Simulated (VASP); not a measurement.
## SrMoO3: input slips in a relaxation and what they do

Aim: see how common mistakes in a VASP relaxation show up, on SrMoO3. The starting structure is a computed structure from the Materials Project. The first relaxation on each setting starts from this cell expanded by 3 % in volume.

Program: VASP 6.6.1. Level of theory: Kohn-Sham DFT with plane waves and PAW; PBEsol. Results are calculated unless marked as measured.

## (1) The starting structure

The structure is cubic, space group Pm-3m (No. 221). Conventional cell: a = 4.081 Å, b = 4.081 Å, c = 4.081 Å, α = 90.00°, β = 90.00°, γ = 90.00°. Mo has 6 O at 2.04 Å nearest. Sr has 12 O at 2.89 Å nearest. Nearest to O lie 2 Mo at 2.04 Å and 4 Sr at 2.89 Å. Farther neighbours and most contacts between anions are not listed.

## (2) Reference relaxation

This run starts from the cell of an earlier relaxation, which isn't shown; the restart sets up the plane waves anew.

Contents of INCAR:

```
SYSTEM = SrMoO3
PREC = Accurate
ENCUT = 520
EDIFF = 1E-06
NELM = 100
ISMEAR = 1
SIGMA = 0.15
LREAL = .FALSE.
ALGO = Normal
GGA = PS
NBANDS = 27
LASPH = .TRUE.
LORBIT = 11
LWAVE = .FALSE.
LCHARG = .FALSE.
KPAR = 8
IBRION = 2
NSW = 50
ISIF = 3
EDIFFG = -0.006
```

Contents of POSCAR:

```
SrMoO3
1.0
    3.9529039988      0.0000000000      0.0000000000
    0.0000000000      3.9529039988      0.0000000000
    0.0000000000      0.0000000000      3.9529039988
Mo Sr O
1 1 3
Direct
    0.0000000000      0.0000000000      0.0000000000
    0.5000000000      0.5000000000      0.5000000000
    0.0000000000      0.0000000000      0.5000000000
    0.0000000000      0.5000000000      0.0000000000
    0.5000000000      0.0000000000      0.0000000000
```

Contents of KPOINTS:

```
Automatic mesh
0
Gamma
8 8 8
0 0 0
```

PAW data sets: Mo_sv, Sr_sv and O (PBE family, release 64).

Launch:

```bash
> mpirun -np 8 vasp_std
```

Output:

```text
[banner, memory and clock lines left out]
running    8 mpi-ranks, on    1 nodes
 distrk:  each k-point on    1 cores,    8 groups
 distr:  one band on    1 cores,    1 groups

 POSCAR found type information on POSCAR MoSrO
 POSCAR found :  3 types and       5 ions
|                                                                             |
|           W    W    AA    RRRRR   N    N  II  N    N   GGGG   !!!           |
|           W    W   A  A   R    R  NN   N  II  NN   N  G    G  !!!           |
|           W    W  A    A  R    R  N N  N  II  N N  N  G       !!!           |
|           W WW W  AAAAAA  RRRRR   N  N N  II  N  N N  G  GGG   !            |
|           WW  WW  A    A  R   R   N   NN  II  N   NN  G    G                |
|           W    W  A    A  R    R  N    N  II  N    N   GGGG   !!!           |
|                                                                             |
|     For optimal performance we recommend to set                             |
|       NCORE = 2 up to number-of-cores-per-socket                            |
|     NCORE specifies how many cores store one orbital (NPAR=cpu/NCORE).      |
|     This setting can greatly improve the performance of VASP for DFT.       |
|     The default, NCORE=1 might be grossly inefficient on modern             |
|     multi-core architectures or massively parallel machines. Do your        |
|     Unfortunately you need to use the default for GW and RPA                |
|     calculations (for HF NCORE is supported but not extensively tested      |
|     yet).                                                                   |
|                                                                             |

|                                                                             |
|               ----> ADVICE to this user running VASP <----                  |
|                                                                             |
|     You enforced a specific xc type in the INCAR file but a different       |
|     [... a line on the potential file left out ...]
|     I HOPE YOU KNOW WHAT YOU ARE DOING!                                     |
|                                                                             |

 LDA part: xc-table for (Slater+PW92), standard interpolation
 POSCAR, INCAR and KPOINTS ok, starting setup
 FFT: planning ... GRIDC
 FFT: planning ... GRID_SOFT
 FFT: planning ... GRID
 WAVECAR not read
 entering main loop
       N       E                     dE             d eps       ncg     rms          rms(c)
DAV:   1     0.323480710334E+03    0.32348E+03   -0.23752E+04  1890   0.155E+03
DAV:   2    -0.313591930603E+02   -0.35484E+03   -0.34920E+03  2315   0.398E+02
DAV:   3    -0.473942231135E+02   -0.16035E+02   -0.15862E+02  2728   0.831E+01
DAV:   4    -0.478408714703E+02   -0.44665E+00   -0.44521E+00  2774   0.896E+00
DAV:   5    -0.478439572552E+02   -0.30858E-02   -0.30819E-02  2552   0.731E-01    0.455E+01
DAV:   6    -0.420383760218E+02    0.58056E+01   -0.37749E+01  2113   0.376E+01    0.167E+01
DAV:   7    -0.418082339782E+02    0.23014E+00   -0.33602E+00  2184   0.119E+01    0.130E+01
DAV:   8    -0.417560816536E+02    0.52152E-01   -0.41540E-01  2315   0.479E+00    0.248E+00
DAV:   9    -0.417484945522E+02    0.75871E-02   -0.47413E-02  2569   0.142E+00    0.361E-01
DAV:  10    -0.417484285657E+02    0.65986E-04   -0.58757E-03  2472   0.524E-01    0.210E-01
DAV:  11    -0.417484410747E+02   -0.12509E-04   -0.51000E-04  2257   0.164E-01    0.445E-02
DAV:  12    -0.417484468667E+02   -0.57920E-05   -0.66278E-05  2678   0.544E-02    0.191E-02
DAV:  13    -0.417484480078E+02   -0.11411E-05   -0.92800E-06  2416   0.205E-02    0.130E-02
DAV:  14    -0.417484475763E+02    0.43152E-06   -0.33841E-06  1899   0.128E-02
   1 F= -.41748448E+02 E0= -.41749274E+02  d E =-.417484E+02
 curvature:   0.00 expect dE= 0.000E+00 dE for cont linesearch  0.000E+00
 trial: gam= 0.00000 g(F)=  0.000E+00 g(S)=  0.311E-04 ort = 0.000E+00 (trialstep = 0.100E+01)
 search vector abs. value=  0.311E-04
 bond charge predicted
       N       E                     dE             d eps       ncg     rms          rms(c)
DAV:   1    -0.417487288454E+02   -0.28084E-03   -0.79168E-03  2082   0.741E-01    0.206E-01
DAV:   2    -0.417484762540E+02    0.25259E-03   -0.67049E-04  2095   0.192E-01    0.589E-02
DAV:   3    -0.417484437686E+02    0.32485E-04   -0.13038E-04  2407   0.796E-02    0.182E-02
DAV:   4    -0.417484420994E+02    0.16692E-05   -0.69017E-06  2499   0.172E-02    0.140E-02
DAV:   5    -0.417484416177E+02    0.48171E-06   -0.42356E-06  2543   0.103E-02
   2 F= -.41748442E+02 E0= -.41749272E+02  d E =0.595861E-05
 trial-energy change:    0.000006  1 .order    0.000009   -0.000031    0.000049
 step:   0.3867(harm=  0.3867)  dis= 0.00000  next Energy=   -41.748454 (dE=-0.602E-05)
 bond charge predicted
       N       E                     dE             d eps       ncg     rms          rms(c)
DAV:   1    -0.417485602155E+02   -0.11812E-03   -0.29276E-03  2092   0.451E-01    0.126E-01
DAV:   2    -0.417484637191E+02    0.96496E-04   -0.24959E-04  2113   0.118E-01    0.360E-02
DAV:   3    -0.417484514044E+02    0.12315E-04   -0.48310E-05  2425   0.483E-02    0.105E-02
DAV:   4    -0.417484518916E+02   -0.48718E-06   -0.25559E-06  2087   0.106E-02
   3 F= -.41748452E+02 E0= -.41749279E+02  d E =-.431528E-05
 curvature:  -0.19 expect dE=-0.328E-06 dE for cont linesearch -0.328E-06
 trial: gam= 0.00000 g(F)=  0.126E-65 g(S)=  0.169E-05 ort =-0.726E-05 (trialstep = 0.877E+00)
 search vector abs. value=  0.170E-05
 reached required accuracy - stopping structural energy minimisation
```

The job ended after 17 s (8 MPI ranks of Intel Xeon 6975P-C (Granite Rapids), shared host; peak memory 1.7 GiB).

Lines that name or quote the potential files are left out of all logs, and their timing lines are given in words.

From OUTCAR (step 2):

```text
ion  position               nearest neighbor table
   1  0.000  0.000  0.000-   3 1.98   4 1.98   5 1.98   3 1.98   4 1.98   5 1.98   2 3.42   2 3.42
                             2 3.42   2 3.42   2 3.42   2 3.42   2 3.42   2 3.42
   2  0.500  0.500  0.500-   3 2.80   4 2.80   5 2.80   4 2.80   5 2.80   3 2.80   5 2.80   5 2.80
                             3 2.80   4 2.80   4 2.80   3 2.80   1 3.42   1 3.42   1 3.42   1 3.42
   3  0.000  0.000  0.500-   1 1.98   1 1.98   2 2.80   2 2.80   2 2.80   2 2.80
   4  0.000  0.500  0.000-   1 1.98   1 1.98   2 2.80   2 2.80   2 2.80   2 2.80
   5  0.500  0.000  0.000-   1 1.98   1 1.98   2 2.80   2 2.80   2 2.80   2 2.80

  LATTYP: Found a simple cubic cell.
 ALAT       =     3.9529039988

 Subroutine GETGRP returns: Found 48 space group operations
 (whereof 48 operations were pure point group operations)

The static configuration has the point symmetry O_h .

 Found     35 irreducible k-points:

   k-points           NKPTS =     35   k-points in BZ     NKDIM =     35   number of bands    NBANDS=     27

   dimension x,y,z NGX =    30 NGY =   30 NGZ =   30
   dimension x,y,z NGXF=    60 NGYF=   60 NGZF=   60

   ENCUT  =  520.0 eV  38.22 Ry    6.18 a.u.   7.35  7.35  7.35*2*pi/ulx,y,z

   NELECT =      42.0000    total number of electrons

 k-points in reciprocal lattice and weights: Automatic mesh
   0.00000000  0.00000000  0.00000000       0.002
   0.12500000  0.00000000  0.00000000       0.012
   0.25000000  0.00000000  0.00000000       0.012
   0.37500000  0.00000000  0.00000000       0.012
   0.50000000  0.00000000  0.00000000       0.006
   0.12500000  0.12500000  0.00000000       0.023
   0.25000000  0.12500000  0.00000000       0.047
   0.37500000  0.12500000  0.00000000       0.047
   0.50000000  0.12500000  0.00000000       0.023
[...]
0.50000000  0.50000000  0.37500000       0.012
   0.50000000  0.50000000  0.50000000       0.002

 average (electrostatic) potential at core
       1 -75.5428       2 -34.0199       3 -69.2715       4 -69.2715       5 -69.2715

 E-fermi :   7.6336

 k-point     1 :       0.0000    0.0000    0.0000
  band No.  band energies     occupation
    ...
     19       3.7042      2.00000
     20       3.7042      2.00000
     21       5.6112      2.00000
     22       5.6112      2.00000
     23       5.6112      2.00000
     24       9.5116     -0.00000
     25       9.5116     -0.00000
     26       9.6457     -0.00000
     27       9.6457     -0.00000

 k-point     2 :       0.1250    0.0000    0.0000
  band No.  band energies     occupation
    ...
     19       3.6076      2.00000
     20       3.6076      2.00000
     21       5.6410      2.00000
     22       6.1213      2.00000
     23       6.1213      2.00000
     24       9.5175     -0.00000
     25       9.8798     -0.00000
     26       9.9102     -0.00000
     27      10.0947     -0.00000

 k-point     3 :       0.2500    0.0000    0.0000
  band No.  band energies     occupation
    ...
     19       3.5043      2.00000
     20       3.5043      2.00000
     21       5.7153      2.00000
     22       7.1148      2.00001
     23       7.1148      2.00001
     24       9.5235     -0.00000
     25      10.4973     -0.00000
     26      10.5535     -0.00000
     27      10.9606      0.00000

  Total       -0.0076523     -0.0076523     -0.0076523     -0.0000000     -0.0000000      0.0000000
  in kB       -0.1984239     -0.1984239     -0.1984239     -0.0000000     -0.0000000      0.0000000
  external PRESSURE =      -0.1984239 kB  Pullay stress =       0.0000000 kB

  energy-cutoff  :      520.00
  volume of cell :       61.79
      direct lattice vectors                 reciprocal lattice vectors
     3.953387672 -0.000000000  0.000000000     0.252947619 -0.000000000 -0.000000000
     0.000000000  3.953387672 -0.000000000     0.000000000  0.252947619 -0.000000000
     0.000000000  0.000000000  3.953387672    -0.000000000  0.000000000  0.252947619

 POSITION                                       TOTAL-FORCE (eV/Angst)
 -----------------------------------------------------------------------------------
      0.00000      0.00000      0.00000         0.000000      0.000000      0.000000
      1.97669      1.97669      1.97669        -0.000000      0.000000      0.000000
      0.00000      0.00000      1.97669         0.000000      0.000000      0.000000
      0.00000      1.97669     -0.00000         0.000000      0.000000      0.000000
      1.97669     -0.00000      0.00000         0.000000      0.000000      0.000000
 -----------------------------------------------------------------------------------
    total drift:                                0.000000     -0.000000      0.000000

  FREE ENERGIE OF THE ION-ELECTRON SYSTEM (eV)
  ---------------------------------------------------
  free  energy   TOTEN  =       -41.7484518916 eV

  energy  without entropy=      -41.7509340281  energy(sigma->0) =      -41.74927927

 reached required accuracy - stopping structural energy minimisation

 total charge
# of ion       s       p       d       tot
------------------------------------------
    1        2.324   6.299   3.860  12.483
    2        1.993   5.751   0.201   7.946
    3        1.555   3.475   0.000   5.031
    4        1.555   3.475   0.000   5.031
    5        1.555   3.475   0.000   5.031
--------------------------------------------------
tot          8.983  22.476   4.061  35.521

[... 3 further parts left out ...]
```

CONTCAR:

```
SrMoO3
   1.00000000000000
     3.9533876716152920   -0.0000000000000000    0.0000000000000000
     0.0000000000000000    3.9533876716152920   -0.0000000000000000
     0.0000000000000000    0.0000000000000000    3.9533876716152920
  Mo              Sr              O
     1     1     3
Direct
     0.0000000000000000    0.0000000000000000    0.0000000000000000
     0.5000000000000000    0.5000000000000000    0.5000000000000000
     0.0000000000000000    0.0000000000000000    0.5000000000000000
     0.0000000000000000    0.5000000000000000    0.0000000000000000
     0.5000000000000000    0.0000000000000000    0.0000000000000000
```

This run has no spin polarisation, although Mo can carry a moment. The PAW data sets were made with PBE, which is usual practice but a small mismatch for other functionals. The run keeps the 48 symmetry operations of its start, so it cannot find a distortion of lower symmetry.

The reference relaxation ends at 12.358 Å³ an atom.

## (3) Relaxation with an ionic step far too long

A slip made on purpose: an ionic step far too long. Against step 2 the input has IBRION = 1 and POTIM = 2 (also changed: NELM and NSW).

INCAR: that of step 2 with these lines changed.

```diff
@@ -4,3 +4,3 @@
 EDIFF = 1E-06
-NELM = 100
+NELM = 60
 ISMEAR = 1
@@ -16,5 +16,6 @@
 KPAR = 8
-IBRION = 2
-NSW = 50
+IBRION = 1
+NSW = 30
 ISIF = 3
 EDIFFG = -0.006
+POTIM = 2
```

POSCAR: that of step 2 with these lines changed.

```diff
@@ -2,5 +2,5 @@
 1.0
-    3.9529039988      0.0000000000      0.0000000000
-    0.0000000000      3.9529039988      0.0000000000
-    0.0000000000      0.0000000000      3.9529039988
+    4.1209834000      0.0000000000      0.0000000000
+    0.0000000000      4.1209834000      0.0000000000
+    0.0000000000      0.0000000000      4.1209834000
 Mo Sr O
```

KPOINTS is that of step 2.

Launch:

```bash
> mpirun -np 8 vasp_std
```

Output:

```text
[banner, memory and clock lines left out]
running    8 mpi-ranks, on    1 nodes
[...]
[... a notice as in an earlier step ...]

 [... a notice as in an earlier step ...]

 LDA part: xc-table for (Slater+PW92), standard interpolation
 POSCAR, INCAR and KPOINTS ok, starting setup
[...]
entering main loop
       N       E                     dE             d eps       ncg     rms          rms(c)
DAV:   1     0.314994861771E+03    0.31499E+03   -0.23239E+04  1890   0.153E+03
DAV:   2    -0.306589027836E+02   -0.34565E+03   -0.33997E+03  2303   0.386E+02
DAV:   3    -0.474208524989E+02   -0.16762E+02   -0.16635E+02  2833   0.833E+01
DAV:   4    -0.476927283294E+02   -0.27188E+00   -0.26944E+00  2814   0.785E+00
[...]
DAV:  13    -0.412149821845E+02    0.29564E-05   -0.19154E-05  2417   0.287E-02    0.724E-03
DAV:  14    -0.412149832651E+02   -0.10806E-05   -0.22955E-06  2331   0.821E-03    0.554E-03
DAV:  15    -0.412149831244E+02    0.14066E-06   -0.55370E-07  1235   0.533E-03
   1 F= -.41214983E+02 E0= -.41216734E+02  d E =-.412150E+02
[... from here on, the cycles between the ionic steps are left out ...]
   2 F= 0.50491902E+02 E0= 0.50491891E+02  d E =0.917069E+02
   3 F= -.41534689E+02 E0= -.41535993E+02  d E =-.920266E+02
   4 F= -.41670228E+02 E0= -.41671309E+02  d E =-.135538E+00
   5 F= -.41758550E+02 E0= -.41759360E+02  d E =-.883220E-01
   6 F= -.41759262E+02 E0= -.41760089E+02  d E =-.712087E-03
 BRION: g(F)=  0.159E-62 g(S)=  0.175E-04 retain N=  1 mean eig= 0.11
 eig:   0.113
 reached required accuracy - stopping structural energy minimisation
```

Elapsed: 42 s, on 8 MPI ranks; peak memory 2.1 GiB.

OUTCAR, selected parts (step 3):

```text
  Total       -0.0122863     -0.0122863     -0.0122863     -0.0000000     -0.0000000      0.0000000
  in kB       -0.3186333     -0.3186333     -0.3186333     -0.0000000     -0.0000000      0.0000000
  external PRESSURE =      -0.3186333 kB  Pullay stress =       0.0000000 kB

 POSITION                                       TOTAL-FORCE (eV/Angst)
 -----------------------------------------------------------------------------------
      0.00000      0.00000     -0.00000        -0.000000      0.000000      0.000000
      1.97659      1.97659      1.97659         0.000000     -0.000000     -0.000000
      0.00000     -0.00000      1.97659         0.000000     -0.000000      0.000000
     -0.00000      1.97659      0.00000        -0.000000      0.000000      0.000000
      1.97659      0.00000     -0.00000        -0.000000      0.000000      0.000000
 -----------------------------------------------------------------------------------
    total drift:                                0.000000      0.000000     -0.000000

  FREE ENERGIE OF THE ION-ELECTRON SYSTEM (eV)
  ---------------------------------------------------
  free  energy   TOTEN  =       -41.7592616753 eV

  energy  without entropy=      -41.7617423202  energy(sigma->0) =      -41.76008856

[... 2 parts as in an earlier step ...]

[... 2 further parts left out ...]
[key lines of the parts left out:]
E-fermi :   7.6350
```

With an ionic step far too long the cell ends at 12.356 Å³ an atom, -0.02 % from the reference.

(Continued in part 2 of 2.)

[Lines on the potential files, build, host, timing and source positions are cut from VASP's logs without a mark.]

[Logs are printed without paths, hosts, clocks, repeated set-up lines and the standing remarks that a program may print on its own settings, such as how far it seeks lower states.]

[Hosts, paths, dates, database ids (printed as entryN), source tags and the programs' standing remarks are cut or masked in the printed files.]
